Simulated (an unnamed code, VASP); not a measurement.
**SrHfO3 in two plane-wave programs**

One calculation is typed for both programs; each brings its own data sets and cutoff. How far apart do they land?

Program: the unnamed code. Level of theory: plane waves, with VASP 6.6.1 beside it; band structure at LDA. Results are calculated unless marked as measured.

## Step 1: The structure

Symmetry: Pm-3m, No. 221, cubic system. Conventional cell: a = 4.114 Å, b = 4.114 Å, c = 4.114 Å, α = 90.00°, β = 90.00°, γ = 90.00°. Nearest to Hf lie 6 O at 2.06 Å. Sr has 12 O at 2.91 Å nearest. O has 2 Hf at 2.06 Å and 4 Sr at 2.91 Å nearest. Farther neighbours and most contacts between anions are not listed.

## Step 2: VASP: band structure, LDA

The same path points are solved in both programs, so levels can be compared one by one.

Lines of VASP's logs that name or quote its potential files are left out.

Contents of INCAR:

```
SYSTEM = SrHfO3
PREC = Accurate
ENCUT = 440
EDIFF = 1E-08
NELM = 100
ISMEAR = 0
SIGMA = 0.01
LREAL = .FALSE.
ALGO = Normal
GGA = CA
NBANDS = 26
LASPH = .TRUE.
LORBIT = 11
LWAVE = .TRUE.
LCHARG = .FALSE.
KPAR = 8
```

Contents of POSCAR:

```
SrHfO3
1.0
    4.1138000000      0.0000000000      0.0000000000
    0.0000000000      4.1138000000      0.0000000000
    0.0000000000      0.0000000000      4.1138000000
Hf Sr O
1 1 3
Direct
    0.0000000000      0.0000000000      0.0000000000
    0.5000000000      0.5000000000      0.5000000000
    0.5000000000      0.0000000000      0.0000000000
    0.0000000000      0.5000000000      0.0000000000
    0.0000000000      0.0000000000      0.5000000000
```

Contents of KPOINTS:

```
Automatic mesh
0
Gamma
6 6 6
0 0 0
```

Contents of KPOINTS_OPT:

```
Line mode
12
Line-mode
Reciprocal
  0.00000000   0.00000000   0.00000000 GAMMA
  0.00000000   0.50000000   0.00000000 X

  0.00000000   0.50000000   0.00000000 X
  0.50000000   0.50000000   0.00000000 M

  0.50000000   0.50000000   0.00000000 M
  0.00000000   0.00000000   0.00000000 GAMMA

  0.00000000   0.00000000   0.00000000 GAMMA
  0.50000000   0.50000000   0.50000000 R

  0.50000000   0.50000000   0.50000000 R
  0.00000000   0.50000000   0.00000000 X

  0.50000000   0.50000000   0.00000000 M
  0.50000000   0.50000000   0.50000000 R
```

Potentials, in the order of the species: Hf_sv_GW, Sr_sv_GW and O_GW (LDA family, release 64).

Command:

```
> mpirun -np 8 vasp_std
```

Numbers of over 12 decimals in the logs are rounded to 6 here.

Output:

```text
[banner, memory and clock lines left out]
running    8 mpi-ranks, on    1 nodes
 distrk:  each k-point on    1 cores,    8 groups
 distr:  one band on    1 cores,    1 groups

 POSCAR found type information on POSCAR HfSrO
 POSCAR found :  3 types and       5 ions
|                                                                             |
|           W    W    AA    RRRRR   N    N  II  N    N   GGGG   !!!           |
|           W    W   A  A   R    R  NN   N  II  NN   N  G    G  !!!           |
|           W    W  A    A  R    R  N N  N  II  N N  N  G       !!!           |
|           W WW W  AAAAAA  RRRRR   N  N N  II  N  N N  G  GGG   !            |
|           WW  WW  A    A  R   R   N   NN  II  N   NN  G    G                |
|           W    W  A    A  R    R  N    N  II  N    N   GGGG   !!!           |
|                                                                             |
|     For optimal performance we recommend to set                             |
|       NCORE = 2 up to number-of-cores-per-socket                            |
|     NCORE specifies how many cores store one orbital (NPAR=cpu/NCORE).      |
|     This setting can greatly improve the performance of VASP for DFT.       |
|     The default, NCORE=1 might be grossly inefficient on modern             |
|     multi-core architectures or massively parallel machines. Do your        |
|     Unfortunately you need to use the default for GW and RPA                |
|     calculations (for HF NCORE is supported but not extensively tested      |
|     yet).                                                                   |
|                                                                             |

 LDA part: xc-table for (Slater(with rela. corr.)+CA(PZ))
 , standard interpolation
 POSCAR, INCAR and KPOINTS ok, starting setup
 FFT: planning ... GRIDC
 FFT: planning ... GRID_SOFT
 FFT: planning ... GRID
 WAVECAR not read
 entering main loop
       N       E                     dE             d eps       ncg     rms          rms(c)
DAV:   1     0.364578072024E+03    0.36458E+03   -0.20415E+04  1040   0.135E+03
DAV:   2    -0.407806324463E+02   -0.40536E+03   -0.39346E+03  1556   0.508E+02
DAV:   3    -0.635333795014E+02   -0.22753E+02   -0.22676E+02  1384   0.116E+02
DAV:   4    -0.642342574100E+02   -0.70088E+00   -0.70038E+00  1726   0.202E+01
DAV:   5    -0.642412545377E+02   -0.69971E-02   -0.69965E-02  1478   0.116E+00    0.788E+01
DAV:   6    -0.552061342175E+02    0.90351E+01   -0.45327E+01  1498   0.538E+01    0.720E+01
DAV:   7    -0.547599141238E+02    0.44622E+00   -0.20292E+00  1466   0.127E+01    0.618E+01
DAV:   8    -0.549550399551E+02   -0.19513E+00   -0.18759E+00  1276   0.158E+01    0.633E+01
DAV:   9    -0.545866081436E+02    0.36843E+00   -0.88048E-01  1208   0.106E+01    0.681E+00
DAV:  10    -0.545866931919E+02   -0.85048E-04   -0.19951E-02  1414   0.113E+00    0.791E+00
DAV:  11    -0.545867238704E+02   -0.30678E-04   -0.77415E-04  1722   0.178E-01    0.770E+00
DAV:  12    -0.545864978357E+02    0.22603E-03   -0.39579E-04  1500   0.205E-01    0.654E+00
DAV:  13    -0.545868054812E+02   -0.30765E-03   -0.47257E-03  1468   0.471E-01    0.445E+00
DAV:  14    -0.545863809211E+02    0.42456E-03   -0.85074E-04  1290   0.214E-01    0.144E+00
DAV:  15    -0.545863388764E+02    0.42045E-04   -0.98282E-05  1330   0.713E-02    0.566E-01
DAV:  16    -0.545863320047E+02    0.68717E-05   -0.26437E-05  1338   0.337E-02    0.403E-02
DAV:  17    -0.545863320812E+02   -0.76430E-07   -0.23744E-06  1552   0.110E-02    0.422E-02
DAV:  18    -0.545863320778E+02    0.34152E-08   -0.35659E-07  1686   0.417E-03    0.413E-02
DAV:  19    -0.545863320676E+02    0.10148E-07   -0.91866E-08  1512   0.198E-03    0.519E-03
DAV:  20    -0.545863320672E+02    0.42110E-09   -0.65805E-09   752   0.737E-04
   1 F= -.54586332E+02 E0= -.54586332E+02  d E =-.253751E-37
 Start KPOINTS_OPT (optional k-point list driver)
k-point batch [1-20\72]
       N       E                     dE             ncg
DAV:   1    -0.401944193898E+03   -0.12030E+05     1040
DAV:   2    -0.771142833657E+04   -0.73095E+04     1608
DAV:   3    -0.816450117537E+04   -0.45307E+03     1424
DAV:   4    -0.817964293657E+04   -0.15142E+02     1760
DAV:   5    -0.817985148963E+04   -0.20855E+00     1438
DAV:   6    -0.817985562470E+04   -0.41351E-02     1616
DAV:   7    -0.817985566723E+04   -0.42528E-04     1502
DAV:   8    -0.817985566921E+04   -0.19880E-05     1600
DAV:   9    -0.817985566923E+04   -0.18284E-07     1046
DAV:  10    -0.817985566923E+04   -0.17790E-08     1048
[...]
k-point batch [61-72\72]
       N       E                     dE             ncg
DAV:   1     0.827499564012E+04   -0.16067E+05      624
DAV:   2     0.370527499853E+04   -0.45697E+04      998
DAV:   3     0.345003700148E+04   -0.25524E+03      936
DAV:   4     0.344390694612E+04   -0.61301E+01      984
DAV:   5     0.344380510186E+04   -0.10184E+00      952
DAV:   6     0.344380183658E+04   -0.32653E-02      904
DAV:   7     0.344380181684E+04   -0.19737E-04     1024
DAV:   8     0.344380181648E+04   -0.35801E-06      920
DAV:   9     0.344380181648E+04   -0.47116E-08      696
 writing wavefunctions
```

Hardware: 8 MPI ranks of AMD EPYC 7R43 (Zen 3), shared host.

From OUTCAR (step 2):

```text
ion  position               nearest neighbor table
   1  0.000  0.000  0.000-   3 2.06   4 2.06   5 2.06   5 2.06   4 2.06   3 2.06
   2  0.500  0.500  0.500-
   3  0.500  0.000  0.000-   1 2.06   1 2.06
   4  0.000  0.500  0.000-   1 2.06   1 2.06
   5  0.000  0.000  0.500-   1 2.06   1 2.06

  LATTYP: Found a simple cubic cell.
 ALAT       =     4.1138000000

 Subroutine GETGRP returns: Found 48 space group operations
 (whereof 48 operations were pure point group operations)

The static configuration has the point symmetry O_h .

 Found     20 irreducible k-points:

   k-points           NKPTS =     20   k-points in BZ     NKDIM =     20   number of bands    NBANDS=     26

   dimension x,y,z NGX =    28 NGY =   28 NGZ =   28
   dimension x,y,z NGXF=    56 NGYF=   56 NGZF=   56

   ENCUT  =  440.0 eV  32.34 Ry    5.69 a.u.   7.04  7.04  7.04*2*pi/ulx,y,z

   NELECT =      40.0000    total number of electrons

 k-points in reciprocal lattice and weights: Automatic mesh
   0.00000000  0.00000000  0.00000000       0.005
   0.16666667  0.00000000  0.00000000       0.028
   0.33333333  0.00000000  0.00000000       0.028
   0.50000000  0.00000000  0.00000000       0.014
   0.16666667  0.16666667  0.00000000       0.056
   0.33333333  0.16666667  0.00000000       0.111
   0.50000000  0.16666667  0.00000000       0.056
   0.33333333  0.33333333  0.00000000       0.056
   0.50000000  0.33333333  0.00000000       0.056
[...]
0.50000000  0.50000000  0.33333333       0.028
   0.50000000  0.50000000  0.50000000       0.005

 average (electrostatic) potential at core
       1 -84.2612       2 -54.2859       3 -70.0976       4 -70.0976       5 -70.0976

 E-fermi :   4.1452

 k-point     1 :       0.0000    0.0000    0.0000
  band No.  band energies     occupation
    ...
     16       3.0618      2.00000
     17       3.0618      2.00000
     18       3.8253      2.00000
     19       3.8253      2.00000
     20       3.8253      2.00000
     21       7.6775      0.00000
     22       7.6775      0.00000
     23       7.6775      0.00000
     24       8.5419      0.00000
     25       8.9543      0.00000
    ...

 k-point     2 :       0.1667    0.0000    0.0000
  band No.  band energies     occupation
    ...
     16       2.7864      2.00000
     17       2.8674      2.00000
     18       3.0097      2.00000
     19       3.7422      2.00000
     20       3.7422      2.00000
     21       7.7944      0.00000
     22       8.3385      0.00000
     23       8.3385      0.00000
     24       9.1119      0.00000
     25       9.3517      0.00000
    ...

 k-point     3 :       0.3333    0.0000    0.0000
  band No.  band energies     occupation
    ...
     16       2.2935      2.00000
     17       2.2935      2.00000
     18       2.5270      2.00000
     19       3.6533      2.00000
     20       3.6533      2.00000
     21       8.0708      0.00000
     22       9.6977      0.00000
     23       9.6977      0.00000
     24       9.9919      0.00000
     25      10.1839      0.00000
    ...

  Total       -3.4503267     -3.4503267     -3.4503267      0.0000000      0.0000000      0.0000000
  in kB      -79.4037979    -79.4037979    -79.4037979      0.0000000      0.0000000      0.0000000
  external PRESSURE =     -79.4037979 kB  Pullay stress =       0.0000000 kB

  energy-cutoff  :      440.00
  volume of cell :       69.62
      direct lattice vectors                 reciprocal lattice vectors
     4.113800000  0.000000000  0.000000000     0.243084253  0.000000000  0.000000000
     0.000000000  4.113800000  0.000000000     0.000000000  0.243084253  0.000000000
     0.000000000  0.000000000  4.113800000     0.000000000  0.000000000  0.243084253

 POSITION                                       TOTAL-FORCE (eV/Angst)
 -----------------------------------------------------------------------------------
      0.00000      0.00000      0.00000         0.000000      0.000000      0.000000
      2.05690      2.05690      2.05690         0.000000      0.000000      0.000000
      2.05690      0.00000      0.00000         0.000000      0.000000      0.000000
      0.00000      2.05690      0.00000         0.000000      0.000000      0.000000
      0.00000      0.00000      2.05690         0.000000      0.000000      0.000000
 -----------------------------------------------------------------------------------
    total drift:                                0.000000      0.000000     -0.000000

  FREE ENERGIE OF THE ION-ELECTRON SYSTEM (eV)
  ---------------------------------------------------
  free  energy   TOTEN  =       -54.5863320672 eV

  energy  without entropy=      -54.5863320672  energy(sigma->0) =      -54.58633207

 total charge
# of ion       s       p       d       f       tot
--------------------------------------------------
    1        3.937   6.053   1.303   0.166  11.460
    2        2.232   5.903   0.244   0.024   8.403
    3        1.530   3.445   0.000   0.000   4.975
    4        1.530   3.445   0.000   0.000   4.975
    5        1.530   3.445   0.000   0.000   4.975
--------------------------------------------------
tot         10.757  22.292   1.547   0.190  34.787

[... 3 further parts left out ...]
```

The run ends at a pressure of -7.94 GPa.

(Part 1 of 2 ends here.)

[Lines on the potential files, build, host, timing and source positions are cut from VASP's logs without a mark.]

[Logs are printed without paths, hosts, clocks, repeated set-up lines and the standing remarks that a program may print on its own settings, such as how far it seeks lower states.]

[Hosts, paths, dates, database ids (printed as entryN), source tags and the programs' standing remarks are cut or masked in the printed files.]
